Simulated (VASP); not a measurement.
**LaScSi with LDA: from relaxation to properties**

Wanted: the relaxed cell of LaScSi and its properties. The steps: relaxing cell and atoms (LDA), second relaxation, density, ELF and potential (LDA), band structure (LDA), total and projected DOS (LDA) and independent-particle dielectric function (LDA). The start is a computed cell from the Materials Project.

Program: VASP 6.6.1. Level of theory: LDA; plane waves and PAW (La, Sc_sv, Si). Results are calculated unless marked as measured.

Report form: the programs' logs are mostly left out.

### Step 1. The starting structure

Before any relaxation, the start is as follows. It takes space group I4/mmm (No. 139, tetragonal). The conventional cell has a = 4.353 Å, b = 4.353 Å, c = 16.285 Å, α = 90.00°, β = 90.00°, γ = 90.00°. Nearest to La lie 5 Si at 3.22 to 3.34 Å. Sc has 4 Si at 2.90 Å and 4 Sc at 3.08 Å nearest. Nearest to Si lie 4 Sc at 2.90 Å and 5 La at 3.22 to 3.34 Å. Farther neighbours are not listed.

Structure file:

```
La Sc Si
1.0
     0.00000   -4.35316    0.00000
    -4.35316    0.00000    0.00000
     2.17658   -2.17658   -8.14266
La Sc Si
2 2 2
Direct
  0.32311 0.67689 0.35378
  0.67689 0.32311 0.64622
  0.50000 0.00000 0.00000
  0.00000 0.50000 0.00000
  0.11809 0.88191 0.76382
  0.88191 0.11809 0.23618
```

### Step 2. Relaxing cell and atoms (LDA)

Properties are meant for the cell that this level of theory prefers, so cell and atoms are relaxed first (ISIF = 3) until forces and stress are small; EDIFFG sets the threshold. LDA, the lowest rung, knows the local density alone.

INCAR reads:

```
SYSTEM = LaScSi
PREC = Accurate
ENCUT = 400
EDIFF = 1E-06
NELM = 100
ISMEAR = 1
SIGMA = 0.2
LREAL = .FALSE.
ALGO = Normal
GGA = CA
NBANDS = 32
LASPH = .TRUE.
LORBIT = 11
LWAVE = .FALSE.
LCHARG = .FALSE.
KPAR = 4
IBRION = 2
NSW = 60
ISIF = 3
EDIFFG = -0.01
```

POSCAR reads:

```
LaScSi
1.0
    0.0000000000     -4.3531646388      0.0000000000
   -4.3531646388      0.0000000000      0.0000000000
    2.1765823194     -2.1765823194     -8.1426622120
La Sc Si
2 2 2
Direct
    0.3231123200      0.6768876800      0.3537753600
    0.6768876800      0.3231123200      0.6462246400
    0.5000000000      0.0000000000      0.0000000000
    0.0000000000      0.5000000000      0.0000000000
    0.1180890400      0.8819109600      0.7638219200
    0.8819109600      0.1180890400      0.2361780800
```

KPOINTS reads:

```
Automatic mesh
0
Gamma
5 5 5
0 0 0
```

PAW data sets: La, Sc_sv and Si (LDA family, release 64).

Started as:

```bash
$ mpirun -np 4 vasp_std
```

Elapsed: 91 s, on 4 MPI ranks of AMD EPYC 9R14 (Zen 4), shared host; peak memory 0.84 GiB.

The k-mesh is coarse for a metal. After so large a change of volume the plane waves of the start cell no longer fit, so the final stress carries a basis-set error. The run keeps the 16 symmetry operations of its start, so it cannot find a distortion of lower symmetry.

Relaxation path:

| step | energy less that of the first step (eV) | largest force (eV/Å) | pressure (GPa) | volume (Å³) |
| --- | --- | --- | --- | --- |
| 1 | 0.0000 | 0.1576 | -5.36 | 154.30 |
| 2 | -0.1672 | 0.2980 | 3.27 | 135.88 |
| 3 | -0.2266 | 0.1248 | -0.03 | 141.75 |
| 4 | -0.2265 | 0.1319 | 0.09 | 141.50 |
| 5 | -0.2278 | 0.0993 | 0.10 | 141.39 |
| 6 | -0.2296 | 0.0056 | 0.13 | 141.04 |
| 7 | -0.2295 | 0.0110 | -0.16 | 141.61 |
| 8 | -0.2297 | 0.0079 | -0.01 | 141.29 |

| conventional cell, symmetrised | before | after | change |
| --- | --- | --- | --- |
| a (Å) | 4.353 | 4.233 | -2.8 % |
| b (Å) | 4.353 | 4.233 | -2.8 % |
| c (Å) | 16.285 | 15.773 | -3.1 % |
| volume (Å³/atom) | 25.72 | 23.55 | -8.4 % |

The atoms that moved most (Å, as changes of fractional coordinates times the final cell):

| atom | dx | dy | dz | length |
| --- | --- | --- | --- | --- |
| La1 | 0.000 | 0.000 | -0.019 | 0.019 |
| La2 | 0.000 | 0.000 | 0.019 | 0.019 |

Final coordinates:

```
La Sc Si
1.0
     0.00000   -4.23269    0.00000
    -4.23269    0.00000    0.00000
     2.11634   -2.11634   -7.88628
La Sc Si
2 2 2
Direct
  0.32193 0.67807 0.35613
  0.67807 0.32193 0.64387
  0.50000 0.00000 0.00000
  0.00000 0.50000 0.00000
  0.11817 0.88183 0.76366
  0.88183 0.11817 0.23634
```

Numbers from this step:

* electrons: 52
* bands: 32
* irreducible k-points: 18
* symmetry operations: 16
* free energy (TOTEN): -40.30 eV
* energy at zero smearing: -40.30 eV
* Fermi energy: 7.174 eV
* pressure: -0.007644 GPa
* metallic: yes
* SCF cycles over all ionic steps: 74

It ends with a largest force of 0.008 eV/Å and a pressure of -0.01 GPa.

### Step 3. Second relaxation

The basis stayed that of the start cell while the cell moved. A rerun from the cell reached resets it; the error of the finite cutoff stays.

INCAR is that of step 2.

POSCAR reads:

```
LaScSi
1.0
    0.0000000000     -4.2326864279      0.0000000000
   -4.2326864279      0.0000000000      0.0000000000
    2.1163432139     -2.1163432139     -7.8862800574
La Sc Si
2 2 2
Direct
    0.3219344356      0.6780655644      0.3561311288
    0.6780655644      0.3219344356      0.6438688712
    0.5000000000      0.0000000000      0.0000000000
    0.0000000000      0.5000000000      0.0000000000
    0.1181678906      0.8818321094      0.7636642187
    0.8818321094      0.1181678906      0.2363357813
```

KPOINTS is that of step 2.

Started as:

```bash
$ mpirun -np 4 vasp_std
```

Elapsed: 17 s, on 4 MPI ranks; peak memory 0.76 GiB.

Little changed from the start: no atom moved by 0.005 Å and no cell edge by 0.1 %.

Numbers from this step:

* free energy (TOTEN): -40.29 eV
* energy at zero smearing: -40.29 eV
* pressure: -0.01784 GPa
* SCF cycles over all ionic steps: 15

It ends with a largest force of 0.007 eV/Å and a pressure of -0.02 GPa. The volume moved by under 0.01 %: the run met its threshold at the first step.

### Step 4. Density, ELF and potential (LDA)

The relaxed cell gets a fresh self-consistent run, on a basis set for its own volume, to fix the density and to check the remaining stress.

INCAR, as its differences from that of step 3:

```diff
@@ -14,7 +14,5 @@
 LWAVE = .FALSE.
-LCHARG = .FALSE.
-KPAR = 4
-IBRION = 2
-NSW = 60
-ISIF = 3
-EDIFFG = -0.01
+LCHARG = .TRUE.
+ISIF = 2
+LELF = .TRUE.
+LVHAR = .TRUE.
```

POSCAR is that of step 3.

KPOINTS is that of step 3.

Started as:

```bash
$ mpirun -np 4 vasp_std
```

Elapsed: 17 s, on 4 MPI ranks; peak memory 0.53 GiB.

This step gave:

| Property | Result |
| --- | --- |
| SCF cycles | 15 |

Valence electrons inside each PAW sphere by angular momentum. Sphere charges, by row:

| atom | s (e) | p (e) | d (e) | f (e) | tot (e) |
| --- | --- | --- | --- | --- | --- |
| La1 | 2.052 | 5.599 | 0.848 | 0.119 | 8.618 |
| La2 | 2.052 | 5.599 | 0.848 | 0.119 | 8.618 |
| Sc3 | 2.265 | 6.156 | 1.114 | 0 | 9.534 |
| Sc4 | 2.265 | 6.156 | 1.114 | 0 | 9.534 |
| Si5 | 0.78 | 0.932 | 0 | 0 | 1.712 |
| Si6 | 0.78 | 0.932 | 0 | 0 | 1.712 |

Electrostatic potential energy in the ac plane of the conventional cell at fractional y = 0.000, with atoms of La and Sc and Si within 0.2 Å of it. With pseudopotentials it is smooth inside the atoms' cores, unlike the true potential.

Values in eV, 24 rows by 14 columns, each cell a mean:
```
  1   1   0  -4 -11 -21 -26 -28 -24 -17  -7  -1   1   1
-25 -16  -6  -2  -2  -4  -7  -8  -6  -3  -2  -3 -10 -22
-91 -75 -32  -6   0   2   2   2   2   1  -2 -14 -52 -87
-59 -42 -16  -3   1   3   3   3   3   2   0  -7 -27 -53
 -3  -2   0   2   2   3   2   2   2   3   2   1  -1  -2
 -5  -4  -2   0   1   2   2   2   2   2   1  -1  -3  -5
-57 -45 -24 -10  -3   1   2   2   2  -1  -5 -15 -34 -52
-94 -92 -60 -23  -6   0   2   2   1  -3 -12 -37 -79 -94
-71 -59 -33 -13  -3   1   2   3   2  -1  -7 -20 -45 -67
 -9  -7  -4  -1   0   1   1   1   1   1   0  -2  -5  -8
  2   2   1   0  -4  -9 -12 -13 -11  -6  -2   1   2   2
  3   3   1  -4 -14 -23 -29 -30 -27 -19  -9  -1   2   3
  3   3   1  -3 -12 -21 -27 -28 -24 -17  -7  -1   2   3
  1   1   1   0  -2  -5  -7  -8  -6  -3  -1   1   1   1
-19 -14  -8  -3   0   1   2   2   2   1  -1  -5 -11 -17
-85 -75 -44 -17  -5   0   2   3   2  -2  -9 -27 -60 -82
-92 -87 -55 -21  -6   0   2   2   1  -2 -11 -34 -73 -91
-37 -28 -15  -6  -1   1   2   2   2   0  -3 -10 -21 -34
 -2  -1   0   1   2   2   2   2   2   2   2   1  -1  -2
 -9  -5  -1   1   2   3   3   2   3   3   2   0  -3  -7
-77 -59 -23  -5   1   2   3   3   3   2  -1 -10 -40 -71
-82 -64 -26  -5   0   1   1   1   1   1  -2 -11 -43 -76
-11  -7  -3  -2  -4  -8 -12 -13 -11  -6  -2  -2  -4  -9
  2   2   0  -4 -14 -23 -29 -30 -27 -19  -9  -2   1   2
```
Columns run along a (4.2 Å; values clipped at the 3rd and 97th percentile), rows up along c (15.8 Å), edges of the conventional cell, whose origin can differ from the input's. Atoms in or near the plane, at fractional coordinates: La at (0.00, 0.32), La at (0.00, 0.68), Sc at (0.50, 0.50), Sc at (0.50, 0.00), Si at (0.00, 0.12), Si at (0.00, 0.88).

ELF in the ac plane of the conventional cell at fractional y = 0.000, with atoms of La and Sc and Si within 0.2 Å of it. It is the smooth field of the valence electrons, not physical close to the nuclei.

Ten even steps from '0' (0.11) to '9' (0.84), each cell a mean:
```
65312689851246
78863111125787
03798521368861
57887421358986
88764211135778
32111122211123
99851012103689
58983000015996
99851011002799
43100001000124
43200123200134
98314799862169
87302689851158
22100011000122
65310011100246
89961001003898
68983001015997
87631012101478
33221122212223
99875311246889
35887521368874
24887411268863
88752233213688
54203799861035
```
Columns run along a (4.2 Å), rows up along c (15.8 Å), edges of the conventional cell, whose origin can differ from the input's. Atoms in or near the plane, at fractional coordinates: La at (0.00, 0.32), La at (0.00, 0.68), Sc at (0.50, 0.50), Sc at (0.50, 0.00), Si at (0.00, 0.12), Si at (0.00, 0.88).

Valence density in the ac plane of the conventional cell at fractional y = 0.000, with atoms of La and Sc and Si within 0.2 Å of it. It is the smooth field of the valence electrons, not physical close to the nuclei.

Ten steps, logarithmic in the rise over the least value, from '_' (0.0 e/Å³) to '@' (7.4 e/Å³), each cell a mean:
```
::::::--==##@@@@%%**--::::::
--------------==------------
__--==----::::::::::--==--..
--------::::....::::--------
------::::........::::::----
----::::............::::----
****++==::........::--==++**
==****++--::......::==****++
****++==::::......::--++****
==----::::::::::::::::::--==
::::::::::==++++==--::::::::
::::::--++%%@@@@@@**==::::::
::::::::==##@@@@%%**--::::::
::::::::::::--==--::::::::::
++==--::::::::::::::::--====
******==--::......::--++****
++****++--::......::==******
++++==--::..........::==++++
--::::::............::::::--
------::::........::::------
::--==--::::::..::::--------
..--==----::::::::::--==--::
----------==++++==----------
::::::--++%%@@@@@@**==::::::
```
Columns run along a (4.2 Å), rows up along c (15.8 Å), edges of the conventional cell, whose origin can differ from the input's. Atoms in or near the plane, at fractional coordinates: La at (0.00, 0.32), La at (0.00, 0.68), Sc at (0.50, 0.50), Sc at (0.50, 0.00), Si at (0.00, 0.12), Si at (0.00, 0.88).

In this run the pressure is -0.02 GPa, small enough to go on.

### Step 5. Band structure (LDA)

Levels along the symmetry lines show where the bands peak and cross; KPOINTS_OPT computes them in the converged potential.

INCAR reads:

```
SYSTEM = LaScSi
PREC = Accurate
ENCUT = 400
EDIFF = 1E-06
NELM = 100
ISMEAR = 1
SIGMA = 0.2
LREAL = .FALSE.
ALGO = Normal
GGA = CA
NBANDS = 42
LASPH = .TRUE.
LORBIT = 11
LWAVE = .FALSE.
LCHARG = .FALSE.
KPAR = 4
```

POSCAR is that of step 4.

KPOINTS is that of step 4.

KPOINTS_OPT reads:

```
Line mode
16
Line-mode
Reciprocal
  0.00000000   0.00000000   0.00000000 GAMMA
  0.50000000  -0.50000000   0.50000000 X

  0.50000000  -0.50000000   0.50000000 X
  0.53600790  -0.46399210   0.50000000 Y

  0.53600790  -0.46399210   0.50000000 Y
  0.53600790   0.00000000   0.26800395 S

  0.53600790   0.00000000   0.26800395 S
  0.00000000   0.00000000   0.00000000 GAMMA

  0.00000000   0.00000000   0.00000000 GAMMA
  0.00000000   0.00000000  -0.50000000 Z

  0.00000000   0.00000000  -0.50000000 Z
  0.46399210   0.00000000  -0.26800395 S1

  0.46399210   0.00000000  -0.26800395 S1
  0.50000000   0.00000000   0.00000000 N

  0.50000000   0.00000000   0.00000000 N
  0.50000000  -0.50000000   0.25000000 P

  0.50000000  -0.50000000   0.25000000 P
  0.46399210  -0.46399210  -0.03600790 Y1

  0.46399210  -0.46399210  -0.03600790 Y1
  0.00000000   0.00000000  -0.50000000 Z

  0.50000000  -0.50000000   0.50000000 X
  0.50000000  -0.50000000   0.25000000 P
```

Started as:

```bash
$ mpirun -np 4 vasp_std
```

Wall time 2.7 min (4 MPI ranks); peak memory 1 GiB; 9.8 min of CPU time.

Spin-orbit coupling is off here; with elements this heavy it splits and shifts levels by tenths of an eV or more. The cell is typed on its shortest vectors, so the axes of tensors and the coordinates of k-points follow the printed cell and not the standard setting.

Numbers from this step:

* bands: 42
* pressure: -0.01708 GPa

The electronic bands at the labelled points (eV, zero at the Fermi level; # counts the bands kept):

| point | #7 | #8 | #9 | #10 | #11 | #12 | #13 | #14 |
| --- | --- | --- | --- | --- | --- | --- | --- | --- |
| Γ | -1.40 | -1.04 | -0.44 | -0.44 | -0.32 | -0.30 | 0.84 | 1.18 |
| 0.53 of the way | -1.42 | -1.35 | -0.87 | -0.10 | -0.07 | 0.07 | 0.57 | 1.04 |
| X | -1.41 | -1.26 | -0.34 | 0.26 | 0.30 | 0.42 | 0.46 | 0.54 |
| 0.47 of the way | -1.42 | -1.26 | -0.34 | 0.25 | 0.30 | 0.42 | 0.46 | 0.53 |
| Y | -1.42 | -1.25 | -0.34 | 0.22 | 0.29 | 0.43 | 0.45 | 0.51 |
| 0.47 of the way | -1.40 | -1.19 | -0.40 | -0.20 | -0.06 | 0.32 | 0.57 | 0.87 |
| S | -1.35 | -0.91 | -0.86 | -0.10 | 0.39 | 0.67 | 0.74 | 1.02 |
| 0.53 of the way | -1.33 | -1.32 | -1.13 | -0.37 | 0.15 | 0.43 | 0.62 | 0.95 |
| Γ | -1.40 | -1.04 | -0.44 | -0.44 | -0.32 | -0.30 | 0.84 | 1.18 |
| 0.53 of the way | -1.24 | -0.93 | -0.31 | -0.24 | -0.24 | 0.13 | 0.51 | 1.27 |
| Z | -1.34 | -0.83 | -0.31 | -0.08 | -0.08 | 0.35 | 0.54 | 1.38 |
| 0.53 of the way | -1.16 | -0.79 | -0.20 | -0.05 | 0.25 | 0.29 | 0.60 | 1.09 |
| S1 | -1.35 | -0.91 | -0.86 | -0.10 | 0.39 | 0.67 | 0.74 | 1.02 |
| 0.47 of the way | -1.37 | -1.11 | -0.79 | 0.00 | 0.35 | 0.66 | 0.68 | 0.93 |
| N | -1.39 | -1.24 | -0.75 | 0.11 | 0.33 | 0.63 | 0.65 | 0.80 |
| 0.47 of the way | -1.47 | -1.24 | -0.48 | -0.21 | -0.01 | 0.27 | 0.67 | 0.88 |
| P | -1.34 | -1.34 | -0.40 | 0.32 | 0.36 | 0.36 | 0.50 | 0.50 |
| 0.47 of the way | -1.39 | -1.29 | -0.37 | 0.28 | 0.33 | 0.41 | 0.47 | 0.52 |
| Y1 | -1.42 | -1.25 | -0.34 | 0.22 | 0.29 | 0.43 | 0.45 | 0.51 |
| 0.47 of the way | -1.57 | -0.79 | -0.74 | -0.11 | 0.16 | 0.44 | 0.74 | 1.02 |
| Z | -1.34 | -0.83 | -0.31 | -0.08 | -0.08 | 0.35 | 0.54 | 1.38 |
| jump to X | -1.41 | -1.26 | -0.34 | 0.26 | 0.30 | 0.42 | 0.46 | 0.54 |
| 0.47 of the way | -1.40 | -1.28 | -0.36 | 0.29 | 0.32 | 0.40 | 0.47 | 0.53 |
| P | -1.34 | -1.34 | -0.40 | 0.32 | 0.36 | 0.36 | 0.50 | 0.50 |

Of the projections kept (La, Sc, Si), the largest for each band there; the rest of the weight can lie on other orbitals:

| point | #7 | #8 | #9 | #10 | #11 | #12 | #13 | #14 |
| --- | --- | --- | --- | --- | --- | --- | --- | --- |
| Γ | Sc 0.62 | La 0.97 | Si 0.47 | Si 0.47 | Sc 0.97 | La 0.55 | Sc 0.74 | La 0.75 |
| X | Si 0.47 | La 0.45 | Sc 0.83 | Sc 0.55 | Sc 0.89 | Sc 0.92 | La 0.84 | La 0.87 |
| Y | Si 0.46 | La 0.43 | Sc 0.80 | Sc 0.65 | Sc 0.87 | Sc 0.75 | La 0.50 | La 0.83 |
| S | La 0.39 | Sc 0.64 | La 0.37 | Sc 0.55 | Sc 0.62 | Sc 0.73 | Sc 0.63 | La 0.53 |
| Γ | Sc 0.62 | La 0.97 | Si 0.47 | Si 0.47 | Sc 0.97 | La 0.55 | Sc 0.74 | La 0.75 |
| Z | La 0.79 | Si 0.56 | Sc 0.97 | Si 0.47 | Si 0.47 | Sc 0.74 | La 0.93 | La 0.77 |

There is no gap at this level.

### Step 6. Total and projected DOS (LDA)

A density of states needs more k-points than a total energy; ISMEAR = -5 takes tetrahedra, and LORBIT projects the states on the PAW spheres. The mesh is finer than in the run before.

INCAR, as its differences from that of step 5:

```diff
@@ -5,3 +5,3 @@
 NELM = 100
-ISMEAR = 1
+ISMEAR = -5
 SIGMA = 0.2
@@ -16 +16,2 @@
 KPAR = 4
+NEDOS = 2001
```

POSCAR is that of step 5.

KPOINTS reads:

```
Automatic mesh
0
Gamma
7 7 7
0 0 0
```

Started as:

```bash
$ mpirun -np 4 vasp_std
```

Run time: 49 s. Hardware: 4 MPI ranks; peak memory 1.1 GiB; 2.9 min of CPU time.

The DOS at the Fermi level is high for the number of transition-metal atoms. It is one value on this mesh and may be a narrow spike; if it stands, a magnetic instability is possible, which a run without spin can't show. With tetrahedra the forces and stress of a metal are not exact derivatives of the energy.

This step gave:

```yaml
scf_cycles: 19
irreducible_k_points: 40
free_energy_toten: -40.30 eV
fermi_energy: 7.166 eV
pressure: 0.03673 GPa
dos_at_the_fermi_level: 7.939 states/eV/cell
```

(Continued in part 2 of 2.)

[Lines on the potential files, build, host, timing and source positions are cut from VASP's logs without a mark.]

[Logs are printed without paths, hosts, clocks, repeated set-up lines and the standing remarks that a program may print on its own settings, such as how far it seeks lower states.]

[Hosts, paths, dates, database ids (printed as entryN), source tags and the programs' standing remarks are cut or masked in the printed files.]

[A measured line is paired with the nearest computed mode of its activity, which favours agreement.]

[In band tables of VASP the shares of atoms and orbitals are scaled to a sum of 1 inside the atoms' spheres.]
